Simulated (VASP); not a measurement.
## VSe2 under strain

Aim: follow the pressure of VSe2 through compression, expansion and shear. All runs use PBEsol. Left out of this account: 1 further run (fields: a reference on another mesh). The start is a computed cell from the Materials Project.

Program: VASP 6.6.1. Level of theory: PBEsol, spin-polarised from a ferromagnetic start (one magnetic atom a cell); plane waves and PAW (V_sv, Se). Results are calculated unless marked as measured.

## 1. The structure

The structure is trigonal, space group P-3m1 (No. 164). The conventional cell has a = 3.426 Å, b = 3.426 Å, c = 6.350 Å, α = 90.00°, β = 90.00°, γ = 120.00°. Nearest to V lie 6 Se at 2.50 Å. Se has 3 V at 2.50 Å nearest. Farther neighbours and most contacts between anions are not listed.

## 2. Bands, cell as listed

The mesh alone shows little of the dispersion and can miss band extrema, so KPOINTS_OPT adds a path through the symmetry points after the self-consistent cycle. PBEsol restores the gradient expansion of exchange and is tuned for the cells of solids.

Contents of INCAR:

```
SYSTEM = VSe2
PREC = Accurate
ENCUT = 400
EDIFF = 1E-06
NELM = 100
ISMEAR = -1
SIGMA = 0.05
LREAL = .FALSE.
ALGO = Normal
GGA = PS
NBANDS = 29
ISPIN = 2
MAGMOM = 2 0 0
LASPH = .TRUE.
LMAXMIX = 4
LORBIT = 11
LWAVE = .FALSE.
LCHARG = .FALSE.
KPAR = 4
```

Contents of POSCAR:

```
VSe2
1.0
    3.4263092216      0.0000000000      0.0000000000
   -1.7131546108      2.9672708271      0.0000000000
    0.0000000000      0.0000000000      6.3497077700
V Se
1 2
Direct
    0.0000000000      0.0000000000      0.0000000000
    0.6666666700      0.3333333300      0.7587290600
    0.3333333300      0.6666666700      0.2412709400
```

Contents of KPOINTS:

```
Automatic mesh
0
Gamma
10 10 5
0 0 0
```

Contents of KPOINTS_OPT:

```
Line mode
16
Line-mode
Reciprocal
  0.00000000   0.00000000   0.00000000 GAMMA
  0.50000000   0.00000000   0.00000000 M

  0.50000000   0.00000000   0.00000000 M
  0.33333333   0.33333333   0.00000000 K

  0.33333333   0.33333333   0.00000000 K
  0.00000000   0.00000000   0.00000000 GAMMA

  0.00000000   0.00000000   0.00000000 GAMMA
  0.00000000   0.00000000   0.50000000 A

  0.00000000   0.00000000   0.50000000 A
  0.50000000   0.00000000   0.50000000 L

  0.50000000   0.00000000   0.50000000 L
  0.33333333   0.33333333   0.50000000 H

  0.33333333   0.33333333   0.50000000 H
  0.00000000   0.00000000   0.50000000 A

  0.50000000   0.00000000   0.50000000 L
  0.50000000   0.00000000   0.00000000 M

  0.33333333   0.33333333   0.00000000 K
  0.33333333   0.33333333   0.50000000 H
```

PAW data sets: V_sv and Se (PBE family, release 64).

The run is started by

```
mpirun -np 4 vasp_std
```

The log of the run:

```text
[banner, memory and clock lines left out]
running    4 mpi-ranks, on    1 nodes
 distrk:  each k-point on    1 cores,    4 groups
 distr:  one band on    1 cores,    1 groups

 POSCAR found type information on POSCAR V Se
 POSCAR found :  2 types and       3 ions
|                                                                             |
|               ----> ADVICE to this user running VASP <----                  |
|                                                                             |
|     You enforced a specific xc type in the INCAR file but a different       |
|     [... a line on the potential file left out ...]
|     I HOPE YOU KNOW WHAT YOU ARE DOING!                                     |
|                                                                             |

 LDA part: xc-table for (Slater+PW92), standard interpolation
 POSCAR, INCAR and KPOINTS ok, starting setup
 FFT: planning ... GRIDC
 FFT: planning ... GRID_SOFT
 FFT: planning ... GRID
 WAVECAR not read
 entering main loop
       N       E                     dE             d eps       ncg     rms          rms(c)
DAV:   1     0.168029639355E+03    0.16803E+03   -0.98294E+03  6944   0.662E+02
DAV:   2    -0.139902929481E+02   -0.18202E+03   -0.17424E+03  7337   0.218E+02
DAV:   3    -0.221581769236E+02   -0.81679E+01   -0.80939E+01  8178   0.472E+01
DAV:   4    -0.222149782393E+02   -0.56801E-01   -0.56784E-01  7633   0.427E+00
DAV:   5    -0.222152868372E+02   -0.30860E-03   -0.30859E-03  7865   0.340E-01    0.209E+01
DAV:   6    -0.254421823386E+02   -0.32269E+01   -0.58500E+01  7375   0.344E+01    0.269E+01
DAV:   7    -0.203783642727E+02    0.50638E+01   -0.87644E+01  7839   0.386E+01    0.100E+01
DAV:   8    -0.195164736792E+02    0.86189E+00   -0.20382E+00  7596   0.695E+00    0.411E+00
DAV:   9    -0.194095191069E+02    0.10695E+00   -0.36042E-01  7786   0.272E+00    0.128E+00
DAV:  10    -0.194034676282E+02    0.60515E-02   -0.47266E-02  7636   0.981E-01    0.709E-01
DAV:  11    -0.194051452424E+02   -0.16776E-02   -0.19331E-02  7198   0.463E-01    0.169E-01
DAV:  12    -0.194055873670E+02   -0.44212E-03   -0.12164E-03  7598   0.146E-01    0.142E-01
DAV:  13    -0.194058929728E+02   -0.30561E-03   -0.59682E-04  7518   0.838E-02    0.860E-02
DAV:  14    -0.194060079522E+02   -0.11498E-03   -0.42248E-04  7580   0.626E-02    0.378E-02
DAV:  15    -0.194060177079E+02   -0.97557E-05   -0.63101E-05  7664   0.321E-02    0.147E-02
DAV:  16    -0.194060195415E+02   -0.18336E-05   -0.10876E-05  7547   0.112E-02    0.473E-03
DAV:  17    -0.194060194810E+02    0.60531E-07   -0.66230E-07  4739   0.308E-03
   1 F= -.19406019E+02 E0= -.19400457E+02  d E =-.111254E-01  mag=     0.7501
 Start KPOINTS_OPT (optional k-point list driver)
k-point batch [1-58\144]
       N       E                     dE             ncg
DAV:   1    -0.861133207986E+04   -0.35648E+05     7032
DAV:   2    -0.189685525953E+05   -0.10357E+05     7461
DAV:   3    -0.193905004241E+05   -0.42195E+03     8001
DAV:   4    -0.193934926436E+05   -0.29922E+01     7743
DAV:   5    -0.193935107838E+05   -0.18140E-01     7783
DAV:   6    -0.193935110107E+05   -0.22689E-03     7870
DAV:   7    -0.193935110142E+05   -0.35187E-05     6346
DAV:   8    -0.193935110144E+05   -0.24991E-06     5448
[...]
k-point batch [117-144\144]
       N       E                     dE             ncg
DAV:   1     0.151319086118E+05   -0.27979E+05     3496
DAV:   2     0.104702590936E+05   -0.46616E+04     3597
DAV:   3     0.102663758361E+05   -0.20388E+03     3925
DAV:   4     0.102650007103E+05   -0.13751E+01     3642
DAV:   5     0.102649927381E+05   -0.79722E-02     3808
DAV:   6     0.102649926416E+05   -0.96504E-04     3778
DAV:   7     0.102649926402E+05   -0.14737E-05     3137
DAV:   8     0.102649926401E+05   -0.10349E-06     2451
```

Wall time 36 s (4 MPI ranks of Intel Xeon 6975P-C (Granite Rapids), shared host); peak memory 1.3 GiB; 2.1 min of CPU time.

The logs omit lines about the potential files and the build; timing stands in the text.

From OUTCAR (step 2):

```text
ion  position               nearest neighbor table
   1  0.000  0.000  0.000-   2 2.50   3 2.50   3 2.50   2 2.50   2 2.50   3 2.50
   2  0.667  0.333  0.759-   1 2.50   1 2.50   1 2.50
   3  0.333  0.667  0.241-   1 2.50   1 2.50   1 2.50

  LATTYP: Found a hexagonal cell.
 ALAT       =     3.4263092216
 C/A-ratio  =     1.8532208739

 Subroutine GETGRP returns: Found 12 space group operations
 (whereof 12 operations were pure point group operations)

The static configuration has the point symmetry D_3d.

 Found     58 irreducible k-points:

   k-points           NKPTS =     58   k-points in BZ     NKDIM =     58   number of bands    NBANDS=     29

   dimension x,y,z NGX =    24 NGY =   24 NGZ =   42
   dimension x,y,z NGXF=    48 NGYF=   48 NGZF=   84

   ENCUT  =  400.0 eV  29.40 Ry    5.42 a.u.   5.59  5.59 10.35*2*pi/ulx,y,z

   NELECT =      25.0000    total number of electrons

 k-points in reciprocal lattice and weights: Automatic mesh
   0.00000000  0.00000000  0.00000000       0.002
   0.10000000 -0.00000000  0.00000000       0.012
   0.20000000 -0.00000000  0.00000000       0.012
   0.30000000  0.00000000  0.00000000       0.012
   0.40000000  0.00000000  0.00000000       0.012
   0.50000000  0.00000000  0.00000000       0.006
   0.10000000  0.10000000  0.00000000       0.012
   0.20000000  0.10000000  0.00000000       0.024
   0.30000000  0.10000000  0.00000000       0.024
[...]
0.40000000  0.20000000  0.40000000       0.024
   0.30000000  0.30000000  0.40000000       0.024

 average (electrostatic) potential at core
       1 -76.3083       2 -53.5972       3 -53.5972

 E-fermi :   4.5464

 spin component 1
 k-point     1 :       0.0000    0.0000    0.0000
  band No.  band energies     occupation
    ...
      9       1.9435      1.00000
     10       3.9990      0.99998
     11       3.9990      0.99998
     12       4.0456      0.99996
     13       4.1427      0.99969
     14       5.1953      0.00000
     15       5.1953      0.00000
     16       7.5550      0.00000
     17       7.5550      0.00000
     18      10.0605      0.00000
    ...

 k-point     2 :       0.1000   -0.0000    0.0000
  band No.  band energies     occupation
    ...
      9       1.9822      1.00000
     10       3.4963      1.00000
     11       3.7654      1.00000
     12       4.0726      0.99992
     13       4.1647      0.99952
     14       4.9791      0.00017
     15       5.2995      0.00000
     16       7.0653      0.00000
     17       7.4641      0.00000
     18      10.6143      0.00000
    ...

 k-point     3 :       0.2000   -0.0000    0.0000
  band No.  band energies     occupation
    ...
      9       2.0536      1.00000
     10       2.1187      1.00000
     11       3.3843      1.00000
     12       3.8780      1.00000
     13       3.9813      0.99999
     14       4.9557      0.00028
     15       5.3097      0.00000
     16       6.7573      0.00000
     17       7.3681      0.00000
     18      11.3756      0.00000
    ...

 k-point     4 :       0.3000    0.0000    0.0000
  band No.  band energies     occupation
    ...
      9       0.8310      1.00000
     10       2.0399      1.00000
     11       3.0512      1.00000
     12       3.1921      1.00000
     13       3.8590      1.00000
     14       5.0959      0.00002
     15       5.1000      0.00002
     16       7.0142      0.00000
     17       7.4019      0.00000
     18      11.0625      0.00000
    ...

 k-point     5 :       0.4000    0.0000    0.0000
  band No.  band energies     occupation
    ...
      9       0.8956      1.00000
     10       1.9323      1.00000
     11       2.2509      1.00000
     12       3.2170      1.00000
     13       3.7728      1.00000
     14       4.8668      0.00165
     15       5.2038      0.00000
     16       7.1193      0.00000
     17       7.4690      0.00000
     18      10.6297      0.00000
    ...

 k-point     6 :       0.5000    0.0000    0.0000
  band No.  band energies     occupation
    ...
      9       1.3695      1.00000
     10       1.7995      1.00000
     11       1.8753      1.00000
     12       3.2591      1.00000
     13       3.7408      1.00000
     14       4.7709      0.01109
     15       5.2145      0.00000
     16       7.0594      0.00000
     17       7.4966      0.00000
     18      10.5201      0.00000
    ...

  Total       -2.4894466     -2.4894466     -0.9483467      0.0000000      0.0000000      0.0000000
  in kB      -61.7839853    -61.7839853    -23.5364103      0.0000000      0.0000000      0.0000000
  external PRESSURE =     -49.0347937 kB  Pullay stress =       0.0000000 kB

  energy-cutoff  :      400.00
  volume of cell :       64.56
      direct lattice vectors                 reciprocal lattice vectors
     3.426309222  0.000000000  0.000000000     0.291859238  0.168505010  0.000000000
    -1.713154611  2.967270827  0.000000000     0.000000000  0.337010020  0.000000000
     0.000000000  0.000000000  6.349707770     0.000000000  0.000000000  0.157487563

 POSITION                                       TOTAL-FORCE (eV/Angst)
 -----------------------------------------------------------------------------------
      0.00000      0.00000      0.00000         0.000000      0.000000      0.000000
      1.71315      0.98909      4.81771        -0.000000      0.000000      0.111745
     -0.00000      1.97818      1.53200        -0.000000      0.000000     -0.111745
 -----------------------------------------------------------------------------------
    total drift:                               -0.000000     -0.000000     -0.000000

  FREE ENERGIE OF THE ION-ELECTRON SYSTEM (eV)
  ---------------------------------------------------
  free  energy   TOTEN  =       -19.4060194810 eV

  energy  without entropy=      -19.3948941264  energy(sigma->0) =      -19.40045680

 total charge
# of ion       s       p       d       tot
------------------------------------------
    1        2.241   6.206   2.999  11.446
    2        1.480   2.303   0.045   3.827
    3        1.480   2.303   0.045   3.827
--------------------------------------------------
tot          5.201  10.811   3.089  19.101

 magnetization (x)
# of ion       s       p       d       tot
------------------------------------------
    1        0.012   0.006   0.780   0.798
    2       -0.001  -0.057   0.004  -0.053
    3       -0.001  -0.057   0.004  -0.053
--------------------------------------------------
tot          0.010  -0.107   0.789   0.692

[... 6 further parts left out ...]
```

The cell holds one magnetic atom, so no antiferromagnetic order fits into it. Spin-orbit coupling is off here; it would split degenerate levels. The PAW data sets were made with PBE, which is usual practice but a small mismatch for other functionals. At this level the cell is under a tension of 4.9 GPa, so at these settings it is away from equilibrium.

This step gave:

* SCF cycles: 17
* electrons: 25
* bands: 29
* irreducible k-points: 58
* symmetry operations: 12
* free energy (TOTEN): -19.41 eV
* energy at zero smearing: -19.40 eV
* Fermi energy: 4.546 eV
* pressure: -4.903 GPa
* moment of the cell, from the last line of the log: 0.7501 μB
* metallic: yes

Spin moment in the PAW sphere by atom:

| atom | spin moment in the PAW sphere (μB) |
| --- | --- |
| V1 | 0.798 |
| Se2 | -0.053 |
| Se3 | -0.053 |

Spin up. The electronic bands at the labelled points (eV, zero at the Fermi level; # counts the bands kept):

| point | #4 | #5 | #6 | #7 | #8 | #9 | #10 | #11 |
| --- | --- | --- | --- | --- | --- | --- | --- | --- |
| Γ | -0.55 | -0.55 | -0.50 | -0.40 | 0.65 | 0.65 | 3.01 | 3.01 |
| 0.53 of the way | -2.49 | -1.32 | -1.20 | -0.65 | 0.50 | 0.64 | 2.37 | 2.83 |
| M | -2.75 | -2.67 | -1.29 | -0.81 | 0.22 | 0.67 | 2.51 | 2.95 |
| 0.47 of the way | -3.02 | -2.65 | -2.55 | -0.06 | 0.34 | 0.62 | 2.08 | 2.40 |
| K | -2.94 | -2.83 | -2.83 | 0.15 | 0.57 | 0.57 | 1.86 | 1.86 |
| 0.47 of the way | -2.62 | -2.33 | -1.30 | -0.38 | 0.56 | 0.72 | 1.80 | 2.86 |
| Γ | -0.55 | -0.55 | -0.50 | -0.40 | 0.65 | 0.65 | 3.01 | 3.01 |
| 0.47 of the way | -1.62 | -0.55 | -0.55 | 0.05 | 0.60 | 0.60 | 3.08 | 3.08 |
| A | -2.59 | -0.55 | -0.55 | 0.16 | 0.54 | 0.54 | 3.17 | 3.17 |
| 0.47 of the way | -2.49 | -1.69 | -1.25 | -0.52 | 0.78 | 0.85 | 1.75 | 2.69 |
| L | -2.75 | -1.72 | -1.09 | -1.05 | 0.22 | 0.65 | 2.63 | 3.08 |
| 0.47 of the way | -3.02 | -2.41 | -2.01 | -0.31 | 0.33 | 0.54 | 2.15 | 3.03 |
| H | -3.36 | -2.54 | -2.54 | 0.15 | 0.30 | 0.30 | 2.52 | 2.52 |
| 0.47 of the way | -2.51 | -2.41 | -1.63 | -0.22 | 0.32 | 0.85 | 1.94 | 2.24 |
| A | -2.59 | -0.55 | -0.55 | 0.16 | 0.54 | 0.54 | 3.17 | 3.17 |
| jump to L | -2.75 | -1.72 | -1.09 | -1.05 | 0.22 | 0.65 | 2.63 | 3.08 |
| 0.53 of the way | -2.71 | -2.28 | -1.20 | -0.87 | 0.22 | 0.66 | 2.76 | 2.81 |
| M | -2.75 | -2.67 | -1.29 | -0.81 | 0.22 | 0.67 | 2.51 | 2.95 |
| jump to K | -2.94 | -2.83 | -2.83 | 0.15 | 0.57 | 0.57 | 1.86 | 1.86 |
| 0.47 of the way | -3.12 | -2.70 | -2.70 | 0.15 | 0.43 | 0.43 | 2.15 | 2.15 |
| H | -3.36 | -2.54 | -2.54 | 0.15 | 0.30 | 0.30 | 2.52 | 2.52 |

Of the projections kept (V, Se), the largest for each band there; the rest of the weight can lie on other orbitals:

| point | #4 | #5 | #6 | #7 | #8 | #9 | #10 | #11 |
| --- | --- | --- | --- | --- | --- | --- | --- | --- |
| Γ | V 0.97 | V 0.97 | Se 0.97 | V 0.92 | Se 0.97 | Se 0.97 | Se 0.52 | Se 0.52 |
| M | Se 0.91 | V 0.58 | Se 0.92 | V 0.84 | V 1.00 | V 0.96 | V 0.79 | V 0.59 |
| K | Se 0.88 | Se 0.63 | Se 0.63 | V 0.96 | V 0.86 | V 0.86 | V 0.82 | V 0.82 |
| Γ | V 0.97 | V 0.97 | Se 0.97 | V 0.92 | Se 0.97 | Se 0.97 | Se 0.52 | Se 0.52 |
| A | V 0.66 | V 0.97 | V 0.97 | V 0.84 | Se 0.97 | Se 0.97 | Se 0.53 | Se 0.53 |
| L | V 0.57 | Se 0.91 | Se 0.91 | V 0.88 | V 1.00 | V 0.96 | V 0.62 | V 0.73 |

Spin down. Electronic bands along the path, in eV, zero at the Fermi level; # counts the bands kept:

| point | #3 | #4 | #5 | #6 | #7 | #8 | #9 | #10 |
| --- | --- | --- | --- | --- | --- | --- | --- | --- |
| Γ | -2.36 | -0.52 | 0.24 | 0.24 | 0.33 | 0.59 | 0.59 | 3.20 |
| 0.53 of the way | -3.26 | -2.29 | -1.12 | -1.07 | 0.02 | 1.18 | 1.19 | 2.68 |
| M | -2.98 | -2.73 | -2.45 | -1.31 | -0.17 | 1.03 | 1.50 | 2.86 |
| 0.47 of the way | -3.01 | -2.92 | -2.56 | -2.47 | 0.57 | 1.08 | 1.41 | 2.46 |
| K | -4.32 | -2.93 | -2.72 | -2.72 | 0.96 | 1.28 | 1.28 | 2.23 |
| 0.47 of the way | -3.62 | -2.49 | -2.13 | -1.19 | 0.37 | 1.20 | 1.33 | 2.12 |
| Γ | -2.36 | -0.52 | 0.24 | 0.24 | 0.33 | 0.59 | 0.59 | 3.20 |
| 0.47 of the way | -2.35 | -1.55 | 0.23 | 0.23 | 0.54 | 0.54 | 0.72 | 3.27 |
| A | -2.34 | -2.34 | 0.23 | 0.23 | 0.48 | 0.48 | 0.89 | 3.36 |
| 0.47 of the way | -2.72 | -2.29 | -1.66 | -0.94 | 0.15 | 1.26 | 1.45 | 2.12 |
| L | -3.00 | -2.55 | -1.71 | -1.11 | -0.40 | 1.02 | 1.47 | 2.94 |
| 0.47 of the way | -3.07 | -2.88 | -2.30 | -1.96 | 0.29 | 1.10 | 1.34 | 2.48 |
| H | -4.30 | -3.35 | -2.41 | -2.41 | 0.96 | 1.01 | 1.01 | 2.85 |
| 0.47 of the way | -3.02 | -2.37 | -2.18 | -1.61 | 0.54 | 0.82 | 1.53 | 2.26 |
| A | -2.34 | -2.34 | 0.23 | 0.23 | 0.48 | 0.48 | 0.89 | 3.36 |
| jump to L | -3.00 | -2.55 | -1.71 | -1.11 | -0.40 | 1.02 | 1.47 | 2.94 |
| 0.53 of the way | -3.04 | -2.50 | -2.23 | -1.22 | -0.25 | 1.02 | 1.49 | 3.11 |
| M | -2.98 | -2.73 | -2.45 | -1.31 | -0.17 | 1.03 | 1.50 | 2.86 |
| jump to K | -4.32 | -2.93 | -2.72 | -2.72 | 0.96 | 1.28 | 1.28 | 2.23 |
| 0.47 of the way | -4.41 | -3.10 | -2.57 | -2.57 | 0.96 | 1.14 | 1.14 | 2.50 |
| H | -4.30 | -3.35 | -2.41 | -2.41 | 0.96 | 1.01 | 1.01 | 2.85 |

Of the projections kept (V, Se), the largest for each band there; the rest of the weight can lie on other orbitals:

| point | #3 | #4 | #5 | #6 | #7 | #8 | #9 | #10 |
| --- | --- | --- | --- | --- | --- | --- | --- | --- |
| Γ | V 0.60 | Se 0.97 | V 0.97 | V 0.97 | V 0.92 | Se 0.97 | Se 0.97 | V 0.52 |
| M | Se 0.54 | Se 0.91 | V 0.53 | Se 0.92 | V 0.85 | V 1.00 | V 0.97 | V 0.81 |
| K | Se 0.70 | Se 0.89 | Se 0.67 | Se 0.67 | V 0.97 | V 0.88 | V 0.88 | V 0.84 |
| Γ | V 0.60 | Se 0.97 | V 0.97 | V 0.97 | V 0.92 | Se 0.97 | Se 0.97 | V 0.52 |
| A | V 0.61 | V 0.61 | V 0.97 | V 0.97 | Se 0.97 | Se 0.97 | V 0.85 | V 0.51 |
| L | Se 0.57 | V 0.51 | Se 0.92 | Se 0.92 | V 0.89 | V 1.00 | V 0.97 | V 0.67 |

Force by atom:

| atom | x (eV/Å) | y (eV/Å) | z (eV/Å) | size |
| --- | --- | --- | --- | --- |
| V1 | 0.000 | 0.000 | 0.000 | 0.000 |
| Se2 | 0.000 | 0.000 | 0.112 | 0.112 |
| Se3 | 0.000 | 0.000 | -0.112 | 0.112 |

There is no gap at this level.

(Continued in part 2 of 7.)

[Lines on the potential files, build, host, timing and source positions are cut from VASP's logs without a mark.]

[Logs are printed without paths, hosts, clocks, repeated set-up lines and the standing remarks that a program may print on its own settings, such as how far it seeks lower states.]

[Hosts, paths, dates, database ids (printed as entryN), source tags and the programs' standing remarks are cut or masked in the printed files.]

[A measured line is paired with the nearest computed mode of its activity, which favours agreement.]

[In band tables of VASP the shares of atoms and orbitals are scaled to a sum of 1 inside the atoms' spheres.]
